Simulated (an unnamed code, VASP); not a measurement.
# BiTeBr: VASP beside the unnamed code

Wanted: the spread between two codes on one cell, functional and k mesh. The cell comes out of the VASP series on this material, whose earlier steps may have relaxed, scaled or displaced it; both programs get it as it stands.

Program: the unnamed code. Level of theory: plane waves, with VASP 6.6.1 beside it; relaxation of cell and atoms at LDA and relaxation of cell and atoms at PBEsol, spin-orbit coupling. Results are calculated unless marked as measured.

## 1. The starting structure

The structure is trigonal, space group P3m1 (No. 156). Conventional cell: a = 4.234 Å, b = 4.234 Å, c = 6.301 Å, α = 90.00°, β = 90.00°, γ = 120.00°. Bi has 3 Te at 3.00 Å and 3 Br at 3.07 Å nearest. Te has 3 Bi at 3.00 Å nearest. Nearest to Br lie 3 Bi at 3.07 Å. Farther neighbours and most contacts between anions are not listed.

## 2. VASP: relaxation of cell and atoms, LDA

The relaxed volume is the usual yardstick between codes: its relative difference is about their pressure difference at one cell divided by the bulk modulus.

Lines of VASP's logs that name or quote its potential files are left out.

Contents of INCAR:

```
SYSTEM = BiTeBr
PREC = Accurate
ENCUT = 450
EDIFF = 1E-06
NELM = 100
ISMEAR = 0
SIGMA = 0.03
LREAL = .FALSE.
ALGO = Normal
GGA = CA
NBANDS = 20
LORBIT = 11
LWAVE = .FALSE.
LCHARG = .FALSE.
KPAR = 16
IBRION = 2
NSW = 50
ISIF = 3
EDIFFG = -0.006
```

Contents of POSCAR:

```
BiTeBr
1.0
    4.2342657964      0.0000000000      0.0000000000
   -2.1171328982      3.6669817461      0.0000000000
    0.0000000000      0.0000000000      6.3010912419
Bi Te Br
1 1 1
Direct
    0.0000000000      0.0000000000      0.0065186938
    0.3333333333      0.6666666667      0.2816011443
    0.6666666667      0.3333333333      0.7118801619
```

Contents of KPOINTS:

```
Automatic mesh
0
Gamma
6 6 4
0 0 0
```

The projector-augmented-wave data sets are Bi_d, Te and Br (LDA family, release 64).

Run with:

```bash
$ mpirun -np 16 vasp_std
```

Numbers of over 12 decimals in the logs are rounded to 6 here.

The program printed:

```text
[banner, memory and clock lines left out]
running   16 mpi-ranks, on    1 nodes
 distrk:  each k-point on    1 cores,   16 groups
 distr:  one band on    1 cores,    1 groups

 POSCAR found type information on POSCAR BiTeBr
 POSCAR found :  3 types and       3 ions
|                                                                             |
|           W    W    AA    RRRRR   N    N  II  N    N   GGGG   !!!           |
|           W    W   A  A   R    R  NN   N  II  NN   N  G    G  !!!           |
|           W    W  A    A  R    R  N N  N  II  N N  N  G       !!!           |
|           W WW W  AAAAAA  RRRRR   N  N N  II  N  N N  G  GGG   !            |
|           WW  WW  A    A  R   R   N   NN  II  N   NN  G    G                |
|           W    W  A    A  R    R  N    N  II  N    N   GGGG   !!!           |
|                                                                             |
|     For optimal performance we recommend to set                             |
|       NCORE = 2 up to number-of-cores-per-socket                            |
|     NCORE specifies how many cores store one orbital (NPAR=cpu/NCORE).      |
|     This setting can greatly improve the performance of VASP for DFT.       |
|     The default, NCORE=1 might be grossly inefficient on modern             |
|     multi-core architectures or massively parallel machines. Do your        |
|     Unfortunately you need to use the default for GW and RPA                |
|     calculations (for HF NCORE is supported but not extensively tested      |
|     yet).                                                                   |
|                                                                             |

 LDA part: xc-table for (Slater(with rela. corr.)+CA(PZ))
 , standard interpolation
 POSCAR, INCAR and KPOINTS ok, starting setup
 FFT: planning ... GRIDC
 FFT: planning ... GRID_SOFT
 FFT: planning ... GRID
 WAVECAR not read
 entering main loop
       N       E                     dE             d eps       ncg     rms          rms(c)
DAV:   1     0.219312761008E+03    0.21931E+03   -0.11988E+04   960   0.119E+03
DAV:   2     0.886083276485E+01   -0.21045E+03   -0.20254E+03  1128   0.309E+02
DAV:   3    -0.114658039589E+02   -0.20327E+02   -0.20034E+02  1156   0.105E+02
DAV:   4    -0.121060533771E+02   -0.64025E+00   -0.63928E+00  1144   0.217E+01
DAV:   5    -0.121283127842E+02   -0.22259E-01   -0.22258E-01  1356   0.386E+00    0.595E+00
DAV:   6    -0.118677123931E+02    0.26060E+00   -0.79758E-01  1148   0.510E+00    0.409E+00
DAV:   7    -0.118603108436E+02    0.74015E-02   -0.19065E-01  1164   0.202E+00    0.137E+00
DAV:   8    -0.118572535237E+02    0.30573E-02   -0.16136E-02  1104   0.840E-01    0.461E-01
DAV:   9    -0.118572049975E+02    0.48526E-04   -0.26339E-03  1128   0.326E-01    0.103E-01
DAV:  10    -0.118571793742E+02    0.25623E-04   -0.18058E-04  1284   0.798E-02    0.605E-02
DAV:  11    -0.118571876579E+02   -0.82837E-05   -0.49300E-05  1128   0.346E-02    0.195E-02
DAV:  12    -0.118571867707E+02    0.88722E-06   -0.38603E-06  1072   0.123E-02
   1 F= -.11857187E+02 E0= -.11857187E+02  d E =-.118572E+02
 curvature:   0.00 expect dE= 0.000E+00 dE for cont linesearch  0.000E+00
 trial: gam= 0.00000 g(F)=  0.322E-05 g(S)=  0.153E-05 ort = 0.000E+00 (trialstep = 0.100E+01)
 search vector abs. value=  0.475E-05
 bond charge predicted
       N       E                     dE             d eps       ncg     rms          rms(c)
DAV:   1    -0.118571915687E+02   -0.39107E-05   -0.70486E-04  1136   0.162E-01    0.113E-02
DAV:   2    -0.118571908943E+02    0.67441E-06   -0.26764E-05  1248   0.404E-02    0.672E-03
DAV:   3    -0.118571898618E+02    0.10324E-05   -0.16571E-06   760   0.148E-02    0.277E-03
DAV:   4    -0.118571897105E+02    0.15132E-06   -0.86238E-07   628   0.869E-03
   2 F= -.11857190E+02 E0= -.11857190E+02  d E =-.293979E-05
 trial-energy change:   -0.000003  1 .order   -0.000003   -0.000005   -0.000002
 step:   1.7027(harm=  1.7027)  dis= 0.00044  next Energy=   -11.857191 (dE=-0.405E-05)
 reached required accuracy - stopping structural energy minimisation
```

Parts of OUTCAR (step 2):

```text
ion  position               nearest neighbor table
   1  0.000  0.000  0.007-   2 3.00   2 3.00   2 3.00   3 3.07   3 3.07   3 3.07
   2  0.333  0.667  0.282-   1 3.00   1 3.00   1 3.00
   3  0.667  0.333  0.712-   1 3.07   1 3.07   1 3.07

  LATTYP: Found a hexagonal cell.
 ALAT       =     4.2342657964
 C/A-ratio  =     1.4881189668

 Subroutine GETGRP returns: Found  6 space group operations
 (whereof  6 operations were pure point group operations)

The static configuration has the point symmetry C_3v.

 Found     24 irreducible k-points:

   k-points           NKPTS =     24   k-points in BZ     NKDIM =     24   number of bands    NBANDS=     20

   dimension x,y,z NGX =    30 NGY =   30 NGZ =   48
   dimension x,y,z NGXF=    60 NGYF=   60 NGZF=   96

   ENCUT  =  450.0 eV  33.07 Ry    5.75 a.u.   7.32  7.32 10.90*2*pi/ulx,y,z

   NELECT =      28.0000    total number of electrons

 k-points in reciprocal lattice and weights: Automatic mesh
   0.00000000  0.00000000  0.00000000       0.007
   0.16666667 -0.00000000  0.00000000       0.042
   0.33333333 -0.00000000  0.00000000       0.042
   0.50000000 -0.00000000  0.00000000       0.021
   0.16666667  0.16666667  0.00000000       0.042
   0.33333333  0.16666667  0.00000000       0.083
   0.33333333  0.33333333  0.00000000       0.014
   0.00000000  0.00000000  0.25000000       0.014
   0.16666667 -0.00000000  0.25000000       0.042
[...]
0.33333333  0.16666667  0.50000000       0.083
   0.33333333  0.33333333  0.50000000       0.014

 average (electrostatic) potential at core
       1-106.5850       2 -90.3295       3 -66.9606

 E-fermi :   4.5206

 k-point     1 :       0.0000    0.0000    0.0000
  band No.  band energies     occupation
    ...
     10       2.1384      2.00000
     11       2.1384      2.00000
     12       3.2877      2.00000
     13       3.4488      2.00000
     14       3.4488      2.00000
     15       5.8553      0.00000
     16       6.5997      0.00000
     17       6.5997      0.00000
     18      10.6677      0.00000
     19      11.1569      0.00000
    ...

 k-point     2 :       0.1667   -0.0000    0.0000
  band No.  band energies     occupation
    ...
     10       1.6181      2.00000
     11       1.8063      2.00000
     12       3.3933      2.00000
     13       3.4182      2.00000
     14       3.8535      2.00000
     15       5.9351      0.00000
     16       6.7204      0.00000
     17       6.7948      0.00000
     18       9.9287      0.00000
     19      10.9186      0.00000
    ...

 k-point     3 :       0.3333   -0.0000    0.0000
  band No.  band energies     occupation
    ...
     10       0.7718      2.00000
     11       1.2969      2.00000
     12       2.4153      2.00000
     13       3.2948      2.00000
     14       3.8027      2.00000
     15       5.9292      0.00000
     16       6.9397      0.00000
     17       7.7915      0.00000
     18       8.8571      0.00000
     19      11.6036      0.00000
    ...

  Total        0.0017510      0.0017510      0.0154372      0.0000000      0.0000000      0.0000000
  in kB        0.0286757      0.0286757      0.2528148      0.0000000      0.0000000      0.0000000
  external PRESSURE =       0.1033887 kB  Pullay stress =       0.0000000 kB

  energy-cutoff  :      450.00
  volume of cell :       97.83
      direct lattice vectors                 reciprocal lattice vectors
     4.233913597 -0.000000000  0.000000000     0.236188098  0.136363262  0.000000000
    -2.116956798  3.666676732  0.000000000     0.000000000  0.272726524  0.000000000
     0.000000000  0.000000000  6.301747473    -0.000000000 -0.000000000  0.158686143

 POSITION                                       TOTAL-FORCE (eV/Angst)
 -----------------------------------------------------------------------------------
     -2.11696      3.66668      0.04134         0.000000     -0.000000      0.000315
     -0.00000      2.44445      1.77428         0.000000      0.000000     -0.001740
      2.11696      1.22223      4.48612        -0.000000      0.000000      0.001425
 -----------------------------------------------------------------------------------
    total drift:                                0.000000      0.000000      0.000009

  FREE ENERGIE OF THE ION-ELECTRON SYSTEM (eV)
  ---------------------------------------------------
  free  energy   TOTEN  =       -11.8571897105 eV

  energy  without entropy=      -11.8571897105  energy(sigma->0) =      -11.85718971

 reached required accuracy - stopping structural energy minimisation

 total charge
# of ion       s       p       d       tot
------------------------------------------
    1        1.618   1.115   9.953  12.686
    2        1.412   1.929   0.027   3.368
    3        1.625   3.189   0.015   4.829
--------------------------------------------------
tot          4.655   6.233   9.995  20.883

[... 3 further parts left out ...]
```

CONTCAR:

```
BiTeBr
   1.00000000000000
     4.2339135966841370   -0.0000000000000000    0.0000000000000000
    -2.1169567983420685    3.6666767321988467    0.0000000000000000
     0.0000000000000000    0.0000000000000000    6.3017474732746646
  Bi              Te              Br
     1     1     1
Direct
     0.0000000000000000    1.0000000000000000    0.0065597934052516
     0.3333333332999970    0.6666666667000030    0.2815543455341490
     0.6666666667000030    0.3333333332999970    0.7118858610605923
```

## 3. The unnamed code: relaxation of cell and atoms, LDA

The unnamed code runs on its default PAW (the set named soft_2) files.

The same cell, functional (in two slightly different forms), mesh and smearing now go to the unnamed code, which takes its cutoff from its data sets.

Contents of input.yaml:

```yaml
crystal:
  lattice:
    - [4.2342657964, 0.0, 0.0]
    - [-2.1171328982, 3.6669817461, 0.0]
    - [0.0, 0.0, 6.3010912419]
  atoms:
    - { symbol: Bi, position: [0.0, 0.0, 0.0065186938] }
    - { symbol: Te, position: [0.3333333333, 0.6666666667, 0.2816011443] }
    - { symbol: Br, position: [0.6666666667, 0.3333333333, 0.7118801619] }
hamiltonian:
  xc: lda
  pseudopotentials: { kind: paw }
kpoints:
  mp_grid: { grid: [6, 6, 4] }
scf:
  occupations: { method: gaussian, width: 0.03 }
relax:
  f_tol: 0.01
  max_steps: 60
  cell: { stress_tol: 0.05 }
output:
  forces: true
  stress: true
  write_density: true
  write_potential: true
  elf: true
  volumetric_format: npy
```

Run with:

```bash
$ dft run input.yaml --threads 4 --pin off --max-ram 9216MiB --backend cpu --events-out ev --progress --plain --runs-dir out
```

The program printed:

```text
Engine: dft, aarch64-unknown-linux-gnu
Pseudopotentials: kind: paw
Pseudopotential: Bi, paw, valence charge 15, recommended cutoff 420 eV (normal), Bi.paw
Pseudopotential: Te, paw, valence charge 16, recommended cutoff 420 eV (normal), Te.paw
Pseudopotential: Br, paw, valence charge 7, recommended cutoff 420 eV (normal), Br.paw
Functional definition: SPW92
  exchange = slater_x
  correlation = pw_c
Crystal: 3 atoms, lattice volume = 97.837 Å³
Basis set: ecut = 420 eV, 1911 PW (Γ)
Bands: 23, of which v1, the nominal top of the filled ones, is band 19 counted from 1 (18 counted from 0)
Symmetry: 6 space group operations
Space group: P3m1 (ITA 156), of the structure as read, at distance tolerance 4.6e-5 Å
k-points: 24 of 144 (time reversal used)
Non-local potential: Bi, projectors of the file, l = 0: 2, l = 1: 2, l = 2: 2, l = 3: 2
Non-local potential: Te, projectors of the file, l = 0: 2, l = 1: 2, l = 2: 2, l = 3: 2
Non-local potential: Br, projectors of the file, l = 0: 2, l = 1: 2, l = 2: 2
PAW form: soft (Blöchl's): semilocal exchange-correlation on the pseudo side does not see the compensation charge
PAW frozen core: Bi, regenerated for the run's functional, and the local potential with it (the file was generated under x = pbe(κ = 0.804, μ = 0.219515), c = pbe(β = 0.066725))
PAW frozen core: Te, regenerated for the run's functional, and the local potential with it (the file was generated under x = pbe(κ = 0.804, μ = 0.219515), c = pbe(β = 0.066725))
PAW frozen core: Br, regenerated for the run's functional, and the local potential with it (the file was generated under x = pbe(κ = 0.804, μ = 0.219515), c = pbe(β = 0.066725))
PAW one-centre angular grid: Bi, 590 points (default); XC on 64 Gauss nodes
PAW one-centre angular grid: Te, 590 points (default); XC on 64 Gauss nodes
PAW one-centre angular grid: Br, 110 points (default); XC on 64 Gauss nodes
Initial density: superposition of atomic densities (neutral atoms: chi_scale 0, normalization atom), corrected by the library's trained network
Initial wavefunctions: pseudopotential atomic-orbital guess
Functional: x = slater, c = lda
SCF iter   1: F=—  HF=-21608.272540 eV  |F-HF|=—  |Δ(HF+E_count)|=         —  Δρ=3.81e-3  dr2=9.11e-3  ethr=1.77e-3  ⟨swp⟩=7.4  Hψ=2919  notcnv=0
preconditioner: auto → Resta (q_TF=auto, 2.330 Å⁻¹)  ε∞=4.2  [insulator: Δε(μ)=0.881 eV  Ē_g=8.948 eV  σ=0.030 eV  W_gap=1.00  n_scr=22 (ndim 8)  ℏωp=15.9 eV  f_vac=0.030  D(μ)=0.00/eV (n_scr^D=0)  ε∞_Penn≈4.2]
SCF iter   2: F=—  HF=-21608.268835 eV  |F-HF|=—  |Δ(HF+E_count)|=   3.71e-3  Δρ=2.13e-3  dr2=2.38e-3  ethr=2.40e-5  ⟨swp⟩=2.3  Hψ=1093  notcnv=0
SCF iter   3: F=—  HF=-21608.268403 eV  |F-HF|=—  |Δ(HF+E_count)|=   4.31e-4  Δρ=4.09e-4  dr2=2.50e-4  ethr=6.26e-6  ⟨swp⟩=2.4  Hψ=1007  notcnv=0
SCF iter   4: F=—  HF=-21608.268359 eV  |F-HF|=—  |Δ(HF+E_count)|=   4.45e-5  Δρ=1.22e-4  dr2=2.19e-5  ethr=6.57e-7  ⟨swp⟩=2.3  Hψ=807  notcnv=0
SCF iter   5: F=—  HF=-21608.268362 eV  |F-HF|=—  |Δ(HF+E_count)|=   3.00e-6  Δρ=3.05e-5  dr2=1.55e-6  ethr=5.76e-8  ⟨swp⟩=3.0  Hψ=1003  notcnv=0
SCF iter   6: F=—  HF=-21608.268362 eV  |F-HF|=—  |Δ(HF+E_count)|=  2.69e-10  Δρ=1.36e-5  dr2=3.60e-7  ethr=4.08e-9  ⟨swp⟩=2.0  Hψ=1008  notcnv=0
SCF iter   7: F=-21608.268362 eV  HF=-21608.268362 eV  |F-HF|=4.57e-9  |Δ(HF+E_count)|=   4.15e-8  Δρ=3.85e-6  dr2=1.82e-8  ethr=2.63e-10  ⟨swp⟩=10.1  Hψ=4211  notcnv=0
SCF 1 converged in 7 iterations: F = -21608.268362 eV  dr2 = 1.82e-8
  greatest PAW one-centre occupation: 0.999 electrons in one spin orbital (limit 2), on the Te atom at site 1 (counted from 0), in its partial waves of l = 2
relax step   1: F+E_penalty+E_count = -21608.26836193 eV  Δ(F+E_penalty+E_count) = +0.000e0 eV  max|allowed force component| = 5.108e-2 eV/Å  Δτ_max = 0.0000 Å  P = -0.144 GPa  Ω = 97.837 Å³  (7 SCF iters, dr2 threshold 1.00e-7 eV, accepted)
[...]
relax step   2: F+E_penalty+E_count = -21608.26821101 eV  Δ(F+E_penalty+E_count) = +1.509e-4 eV  max|allowed force component| = 7.522e-2 eV/Å  Δτ_max = 0.0083 Å  P = +0.180 GPa  Ω = 97.533 Å³  energy of the carried Pulay correction = +5.787e-5 eV  (5 SCF iters, dr2 threshold 1.63e-7 eV, rejected (line search))
[...]
relax step   3: F+E_penalty+E_count = -21608.26859698 eV  Δ(F+E_penalty+E_count) = -2.350e-4 eV  max|allowed force component| = 1.763e-3 eV/Å  Δτ_max = 0.0035 Å  P = +0.008 GPa  Ω = 97.675 Å³  energy of the carried Pulay correction = +3.074e-5 eV  (8 SCF iters, accepted)
[...]
relax step   4: F+E_penalty+E_count = -21608.26856689 eV  Δ(F+E_penalty+E_count) = +3.009e-5 eV  max|allowed force component| = 1.756e-3 eV/Å  Δτ_max = 0.0000 Å  P = +0.008 GPa  Ω = 97.675 Å³  stress off target by 1.90e-2 GPa  SCF on the basis re-selected at this cell (its energy is not comparable with the rows above)  (4 SCF iters)
basis re-selected at this cell: Δ(F+E_penalty+E_count) = +3.009e-5 eV, ΔP = +0.000 GPa vs the last step (what re-selecting the basis moved, of the pressure what is left beyond the Pulay correction that the steps carried, after the strain that the cell walked since its last selection, with what the two solves' SCF thresholds leave and, on support functions, any second-order correction that the steps lacked; it is no m [...]
SCF converged after 4 iterations
Free energy (F): -21608.268567 eV
Harris-Foulkes:  -21608.268567 eV  (|F-HF|=1.82e-11)
Internal energy: -21608.268567 eV  (E = F + TS)
E sigma→0 (E₀):  -21608.268567 eV
Fermi energy:    7.499187 eV
--- Per-component energies (eV) ---
  E_band       = -421.119511
  E_kinetic    = 618.194192
  E_local      = -3442.080253  (includes V_loc(G=0)·N_el)
  E_nonlocal   = 332.374230
  E_hartree    = 1554.447643
  E_xc         = -536.323646
  E_vxc        = -355.194040  (∫ρ·V_xc dr)
  E_paw        = -17023.062637  (= ΣΔE_a)
  E_vpaw       = -683.308284  (= ΣTr[D̂ρ^β])
  E_aug_tail   = -0.000721  (compensation charges beyond the density's cutoff)
  E_ewald      = -3112.697662
  E_core_change = 0.880288  (= ΣΔE_core)
  E_smearing   = -0.000000  (= −TS)
  E_closure    = -0.000000  (closes the sum)
  Σ components = -21608.268567   (vs F -21608.268567, Δ=0.00e0)
--- Forces (eV/Å), atoms counted from 1 ---
  atom   1  Bi     0.00000000     0.00000000     0.00083705
  atom   2  Te     0.00000000     0.00000000    -0.00175073
  atom   3  Br    -0.00000000    -0.00000000     0.00092992
  max |Σ_I F_I| component: 1.62e-5 eV/Å
--- Stress (GPa, compression-positive) ---
        0.002702       0.000000       0.000000
        0.000000       0.002702       0.000000
        0.000000       0.000000       0.018991
  P = ⅓ Tr σ = 0.0081 GPa (0.081 kbar)
--- Band table (eV; the first three rows and the last of 24) ---
  k-point 0: bands = [... 15 lower, 4.8516, 5.9872, 6.1576, 6.1576, 8.5720, 9.3142, 9.3142, 13.3752]
  k-point 1: bands = [... 15 lower, 4.8300, 6.2550, 6.2550, 6.5192, 8.3227, 9.1165, 9.1165, 13.0067]
  k-point 2: bands = [... 15 lower, 4.8102, 6.3589, 6.3589, 7.0489, 7.9495, 8.9206, 8.9206, 12.6579]
  k-point 23: bands = [... 15 lower, 2.9197, 5.7244, 6.1872, 6.4897, 8.8117, 9.7631, 10.1764, 13.9493]
--- Relaxed structure (3 steps of the walk, 2 accepted, 1 SCFs on fresh bases) ---
  F+E_penalty+E_count = -21608.26856689 eV   max|allowed force component| = 1.756e-3 eV/Å   (the final SCF, on the basis selected at the relaxed cell)
  cell:  # Å, volume = 97.6754 Å³
    - [4.231152, 0, -2.8710798549528747e-19]
    - [-2.115576, 3.664285, 0]
    - [-4.272508387195811e-19, -2.1362541935977753e-19, 6.299952]
  atoms:
    - { symbol: Bi, position: [0, 0, 0.00676164] }
    - { symbol: Te, position: [0.333333, 0.666667, 0.281051] }
    - { symbol: Br, position: [0.666667, 0.333333, 0.712188] }
```

Elapsed: 6.6 s, on 4 threads of Arm Neoverse V1, shared host; peak memory 0.41 GiB.

## 4. Side by side

Known differences besides the PAW data sets themselves: the two LDA forms differ slightly; both relaxations stop at a tolerance, which leaves soft axes loose, and VASP keeps its plane-wave basis; the data sets hold 38 valence electrons in the unnamed code (default PAW (the set named soft_2) files) and 28 in VASP; the cutoff is 420 eV in the unnamed code and 450 eV in VASP; the unnamed code makes its cores anew for this functional, VASP keeps those of its LDA data sets; the unnamed code adds a Pulay correction to the stress that steers its cell, VASP none. Total energies have different zeros and are not compared.

The two programs side by side:

| quantity | unnamed code | VASP | difference |
| --- | --- | --- | --- |
| volume (Å³) | 97.68 | 97.83 | -0.16 % |
| edge a after relaxation, in the typed setting (Å) | 4.231 | 4.234 | -0.06 % |
| edge c after relaxation, in the typed setting (Å) | 6.300 | 6.302 | -0.03 % |

The walks stopped with 0.01 GPa left in the unnamed code and 0.01 GPa in VASP; each walk ends within a tolerance, so the volume difference is uncertain by about these residues over the bulk modulus, most in soft cells.

[end of part 1 of 2]

[Lines on the potential files, build, host, timing and source positions are cut from VASP's logs without a mark.]

[Logs are printed without paths, hosts, clocks, repeated set-up lines and the standing remarks that a program may print on its own settings, such as how far it seeks lower states.]

[Hosts, paths, dates, database ids (printed as entryN), source tags and the programs' standing remarks are cut or masked in the printed files.]
